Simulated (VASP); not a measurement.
# CaSb2 (Pmmm) in VASP: a series of runs

The runs below take CaSb2 through single point, relaxation of cell and atoms, with PBE.

Everything below comes from runs of VASP 6.6.1. Logs are shortened: lines on timing, memory, paths and dates and some standing lists are left out, and cuts for length are marked.

## Step 1: The crystal as given

It takes space group Pmmm (No. 47, orthorhombic). Conventional cell: a = 3.197 Å, b = 4.692 Å, c = 6.467 Å, α = 90.00°, β = 90.00°, γ = 90.00°. Ca (site symmetry mmm) is surrounded by 2 Ca at 3.20 Å and 8 Sb at 3.32 Å. Sb (site symmetry mm2) is surrounded by 4 Sb at 3.04 to 3.43 Å and 4 Ca at 3.32 Å.

The cell was built by a generator and needn't be a form met in nature.

## Step 2: Single point, PBE

INCAR reads:

```
ALGO = Normal ; EDIFF = 1E-6
ENCUT = 520 ; GGA = PE
ISIF = 2 ; ISMEAR = 0
LASPH = T ; LCHARG = T
LELF = T ; LREAL = F
LVHAR = T ; LWAVE = F
NBANDS = 17 ; NELM = 100
PREC = Accurate ; SIGMA = 0.1
```

KPOINTS reads:

```
k-points
0
Gamma
  6 6 4
```

POSCAR reads:

```
CaSb2
1.0
    3.1970462884      0.0000000000      0.0000000000
    0.0000000000      4.6919938267      0.0000000000
    0.0000000000      0.0000000000      6.4668848282
Ca Sb
1 2
Direct
    0.5000000000      0.5000000000      0.0000000000
    0.0000000000      0.0000000000      0.7347691077
    0.0000000000      0.0000000000      0.2652308923
```

Potentials or basis: VASP PAW PBE potentials, release 64 (Ca_sv, Sb).

Launch:

```
$ cat potpaw_PBE.64/Ca_sv/POTCAR potpaw_PBE.64/Sb/POTCAR > POTCAR
$ mpirun -np 1 vasp_std > vasp.out
```

OUTCAR:

```text
EDIFF = 1E-6
   ENCUT = 520
   GGA = PE
   ISIF = 2
   ISMEAR = 0
   LASPH = T
   LREAL = F
   NELM = 100
   PREC = Accurate

 ion  position               nearest neighbor table
   1  0.500  0.500  0.000-   2 3.32   2 3.32   2 3.32   2 3.32   3 3.32   3 3.32   3 3.32   3 3.32

   2  0.000  0.000  0.735-   3 3.04   1 3.32   1 3.32   1 3.32   1 3.32   3 3.43
   3  0.000  0.000  0.265-   2 3.04   1 3.32   1 3.32   1 3.32   1 3.32   2 3.43

  LATTYP: Found a simple orthorhombic cell.
 ALAT       =     3.1970462884
 B/A-ratio  =     1.4676027193
 C/A-ratio  =     2.0227685948

  Lattice vectors:

 A1 = (   3.1970462884,   0.0000000000,   0.0000000000)
 A2 = (   0.0000000000,   4.6919938267,   0.0000000000)
 A3 = (   0.0000000000,   0.0000000000,   6.4668848282)

Analysis of symmetry for initial positions (statically):
=====================================================================
 Subroutine PRICEL returns:
 Original cell was already a primitive cell.

 Routine SETGRP: Setting up the symmetry group for a
 simple orthorhombic supercell.

 Subroutine GETGRP returns: Found  8 space group operations
 (whereof  8 operations were pure point group operations)
 out of a pool of  8 trial point group operations.

The static configuration has the point symmetry D_2h.

Analysis of symmetry for dynamics (positions and initial velocities):
=====================================================================
 Subroutine PRICEL returns:
 Original cell was already a primitive cell.

 Routine SETGRP: Setting up the symmetry group for a
 simple orthorhombic supercell.

 Subroutine GETGRP returns: Found  8 space group operations
 (whereof  8 operations were pure point group operations)
 out of a pool of  8 trial point group operations.

The dynamic configuration has the point symmetry D_2h.

 Subroutine INISYM returns: Found  8 space group operations
 (whereof  8 operations are pure point group operations),
 and found     1 'primitive' translations

----------------------------------------------------------------------------------------

                                     Primitive cell

  volume of cell :      97.0066

  direct lattice vectors                    reciprocal lattice vectors
     3.197046288  0.000000000  0.000000000     0.312788715  0.000000000  0.000000000
     0.000000000  4.691993827  0.000000000     0.000000000  0.213129010  0.000000000
     0.000000000  0.000000000  6.466884828     0.000000000  0.000000000  0.154633958

  length of vectors
     3.197046288  4.691993827  6.466884828     0.312788715  0.213129010  0.154633958

  position of ions in fractional coordinates (direct lattice)
     0.500000000  0.500000000  0.000000000
     0.000000000  0.000000000  0.734769108
     0.000000000  0.000000000  0.265230892

  ion indices of the primitive-cell ions
   primitive index   ion index
                 1           1
                 2           2
                 3           3

----------------------------------------------------------------------------------------

 KPOINTS: k-points

Automatic generation of k-mesh.
 Grid dimensions read from file:
 generate k-points for:    6    6    4

 Generating k-lattice:

  Cartesian coordinates                     Fractional coordinates (reciprocal lattice)
     0.052131452  0.000000000  0.000000000     0.166666667  0.000000000  0.000000000
     0.000000000  0.035521502  0.000000000     0.000000000  0.166666667  0.000000000
     0.000000000  0.000000000  0.038658490     0.000000000  0.000000000  0.250000000

  Length of vectors
     0.052131452  0.035521502  0.038658490

  Shift w.r.t. Gamma in fractional coordinates (k-lattice)
     0.000000000  0.000000000  0.000000000

 Subroutine IBZKPT returns following result:
 ===========================================

 Found     48 irreducible k-points:

 Following reciprocal coordinates:
            Coordinates               Weight
  0.000000  0.000000  0.000000      1.000000
  0.166667  0.000000  0.000000      2.000000
  0.333333  0.000000  0.000000      2.000000
  0.500000  0.000000  0.000000      1.000000
  0.000000  0.166667  0.000000      2.000000
  0.166667  0.166667  0.000000      4.000000
[... 16 lines left out ...]
  0.333333  0.166667  0.250000      8.000000
  0.500000  0.166667  0.250000      4.000000
 [... further k-points ...]
   k-points           NKPTS =     48   k-points in BZ     NKDIM =     48   number of bands    NBANDS=     17
   number of dos      NEDOS =    301   number of ions     NIONS =      3
   total plane-waves  NPLWV =  41472
   dimension x,y,z NGX =    24 NGY =   36 NGZ =   48
   dimension x,y,z NGXF=    48 NGYF=   72 NGZF=   96
   ions per type =               1   2
   NGX,Y,Z   is equivalent  to a cutoff of  12.48, 12.76, 12.34 a.u.
   NGXF,Y,Z  is equivalent  to a cutoff of  24.96, 25.51, 24.68 a.u.
 SYSTEM =  unknown system
   PREC   = accura    normal or accurate (medium, high low for compatibility)
   ISTART =      0    job   : 0-new  1-cont  2-samecut
   ICHARG =      2    charge: 1-file 2-atom 10-const
   ISPIN  =      1    spin polarized calculation?
   LNONCOLLINEAR =      F non collinear calculations
   LSORBIT =      F    spin-orbit coupling
   LASPH  =      T    aspherical Exc in radial PAW
   ENCUT  =  520.0 eV  38.22 Ry    6.18 a.u.   5.94  8.72 12.02*2*pi/ulx,y,z
   NELM   =    100;   NELMIN=  2; NELMDL= -5     # of ELM steps
   EDIFF  = 0.1E-05   stopping-criterion for ELM
   LREAL  =      F    real-space projection
   EDIFFG = 0.1E-04   stopping-criterion for IOM
   NSW    =      0    number of steps for IOM
   IBRION =     -1    ionic relax: 0-MD 1-quasi-New 2-CG
   NFREE  =      0    steps in history (QN), initial steepest desc. (CG)
   ISIF   =      2    stress and relaxation
   ISYM   =      2    0-nonsym 1-usesym 2-fastsym
   POTIM  = 0.5000    time-step for ionic-motion
   TEBEG  =    0.0;   TEEND  =   0.0 temperature during run
   PSTRESS=    0.0 pullay stress
   NELECT =      20.0000    total number of electrons
   NUPDOWN=      -1.0000    fix difference up-down
   EMIN   =  10.00;   EMAX   =-10.00  energy-range for DOS
   EFERMI =   0.00;   METHOD = LEGACY
   ISMEAR =     0;   SIGMA  =   0.10  broadening in eV -4-tet -1-fermi 0-gaus
   EFERMI_NEDOS =   21; number of points for ismear=-14 and -15
   IALGO  =     38    algorithm
   IMIX   =      4    mixing-type and parameters
     AMIX     =   0.40;   BMIX     =  1.00
     AMIX_MAG =   1.60;   BMIX_MAG =  1.00
  volume/ion in A,a.u.               =      32.34       218.21
  Fermi-wavevector in a.u.,A,eV,Ry     =   0.967129  1.827609 12.726049  0.935338
  Thomas-Fermi vector in A             =   2.096989
   LORBIT       =      0    0 simple, 1 ext, 2 COOP (PROOUT), +10 PAW based schemes
   GGA     = PE    functional components
   LHFCALC =     F    Hartree Fock is set to
   AEXX    =    0.0000 exact exchange contribution
   IVDW    =     0    specifies the selected vdW correction
   LEPSILON=     F    determine dielectric tensor
   LRPA    =     F    only Hartree local field effects (RPA)
 non-spin polarized calculation
 Gauss-broadening in eV      SIGMA  =   0.10
  energy-cutoff  :      520.00
  volume of cell :       97.01
 maximum number of plane-waves:      2640
 NGX is ok and might be reduce to    24
   NGX = 11   NGY = 17   NGZ = 25

 number of electron      19.9999999 magnetization

 Free energy of the ion-electron system (eV)
  ---------------------------------------------------
  ext. energy  EPLUGINS =         0.00000000
  ---------------------------------------------------
  free energy    TOTEN  =       -11.66068712 eV

  energy without entropy =      -11.65486757  energy(sigma->0) =      -11.65777735

 E-fermi :   5.0102     XC(G=0):  -8.8481

 val. band max:        4.9911017851   @ k =   0.3333   0.1667   0.0000
 cond. band min:       5.0252622223   @ k =   0.3333   0.1667   0.5000
 fundamental gap:      0.0341604371
 Fermi energy:         5.0102394192

 k-point     1 :       0.0000    0.0000    0.0000
  band No.  band energies     occupation
      1     -36.3045      2.00000
      2     -17.3207      2.00000
      3     -17.3102      2.00000
      4     -17.1609      2.00000
      5      -6.0900      2.00000
      6      -3.8317      2.00000
[... 9 lines left out ...]
     16       9.4679      0.00000
     17       9.7928      0.00000

 k-point     2 :       0.1667    0.0000    0.0000
  band No.  band energies     occupation
      1     -36.2905      2.00000
      2     -17.3041      2.00000
      3     -17.2938      2.00000
      4     -17.2902      2.00000
      5      -5.7057      2.00000
      6      -3.4701      2.00000
[... 9 lines left out ...]
     16       9.1815      0.00000
     17       9.7627      0.00000

 k-point     3 :       0.3333    0.0000    0.0000
  band No.  band energies     occupation
      1     -36.2623      2.00000
      2     -17.5403      2.00000
      3     -17.2705      2.00000
      4     -17.2608      2.00000
      5      -4.6510      2.00000
      6      -2.4633      2.00000
[... 9 lines left out ...]
     16       8.9027      0.00000
     17       9.1575      0.00000

 k-point     4 :       0.5000    0.0000    0.0000
  band No.  band energies     occupation
      1     -36.2481      2.00000
      2     -17.6614      2.00000
      3     -17.2536      2.00000
      4     -17.2441      2.00000
      5      -3.7498      2.00000
      6      -1.5864      2.00000
[... 9 lines left out ...]
     16       8.8533      0.00000
     17       9.5122      0.00000
[... 343 lines left out ...]
      1     -36.2904      2.00000
      2     -17.3099      2.00000
      3     -17.2929      2.00000
      4     -17.2895      2.00000
      5      -5.4408      2.00000
      6      -3.9758      2.00000
[... 9 lines left out ...]
     16       9.3714      0.00000
     17       9.6854      0.00000

 k-point    23 :       0.3333    0.1667    0.2500
  band No.  band energies     occupation
      1     -36.2622      2.00000
      2     -17.5392      2.00000
      3     -17.2748      2.00000
      4     -17.2601      2.00000
      5      -4.4150      2.00000
      6      -2.9475      2.00000
[... 9 lines left out ...]
     16       9.1898      0.00000
     17       9.4931      0.00000

 k-point    24 :       0.5000    0.1667    0.2500
  band No.  band energies     occupation
      1     -36.2480      2.00000
      2     -17.6601      2.00000
      3     -17.2572      2.00000
      4     -17.2436      2.00000
      5      -3.5492      2.00000
      6      -2.0541      2.00000
[... 9 lines left out ...]
     16       8.8777      0.00000
     17       9.1658      0.00000

 [... further k-points ...]

------------------------ aborting loop because EDIFF is reached ----------------------------------------

  FORCE on cell =-STRESS in cart. coord.  units (eV):
  Direction    XX          YY          ZZ          XY          YZ          ZX
  --------------------------------------------------------------------------------------
  -------------------------------------------------------------------------------------
  Total       -0.0968219      0.0223077      0.0428169      0.0000000      0.0000000      0.0000000
  in kB       -1.5991261      0.3684373      0.7071711      0.0000000      0.0000000      0.0000000
  external PRESSURE =      -0.1745059 kB  Pullay stress =       0.0000000 kB

 VOLUME and BASIS-vectors are now :
 -----------------------------------------------------------------------------
  energy-cutoff  :      520.00
  volume of cell :       97.01
      direct lattice vectors                 reciprocal lattice vectors
     3.197046288  0.000000000  0.000000000     0.312788715  0.000000000  0.000000000
     0.000000000  4.691993827  0.000000000     0.000000000  0.213129010  0.000000000
     0.000000000  0.000000000  6.466884828     0.000000000  0.000000000  0.154633958

 POSITION                                       TOTAL-FORCE (eV/Angst)
 -----------------------------------------------------------------------------------
      1.59852      2.34600      0.00000         0.000000     -0.000000      0.000000
      0.00000      0.00000      4.75167         0.000000      0.000000      0.001730
      0.00000      0.00000      1.71522        -0.000000     -0.000000     -0.001730
 -----------------------------------------------------------------------------------
    total drift:                                0.000000     -0.000000     -0.000000

  FREE ENERGIE OF THE ION-ELECTRON SYSTEM (eV)
  ---------------------------------------------------
  free  energy   TOTEN  =       -11.6606871229 eV

  energy  without entropy=      -11.6548675721  energy(sigma->0) =      -11.65777735
```

Wall time 21 s (1 thread of Intel Xeon 6975P-C (Granite Rapids), shared host); peak memory 0.24 GiB.

What came out:

```
Free energy            : -11.6607 eV
Pressure               : 0.0 GPa
Band gap on the k mesh : none (metal or under the smearing width)
```

Spin-orbit coupling is left out, which matters for the levels of Sb.

[end of part 1 of 2]
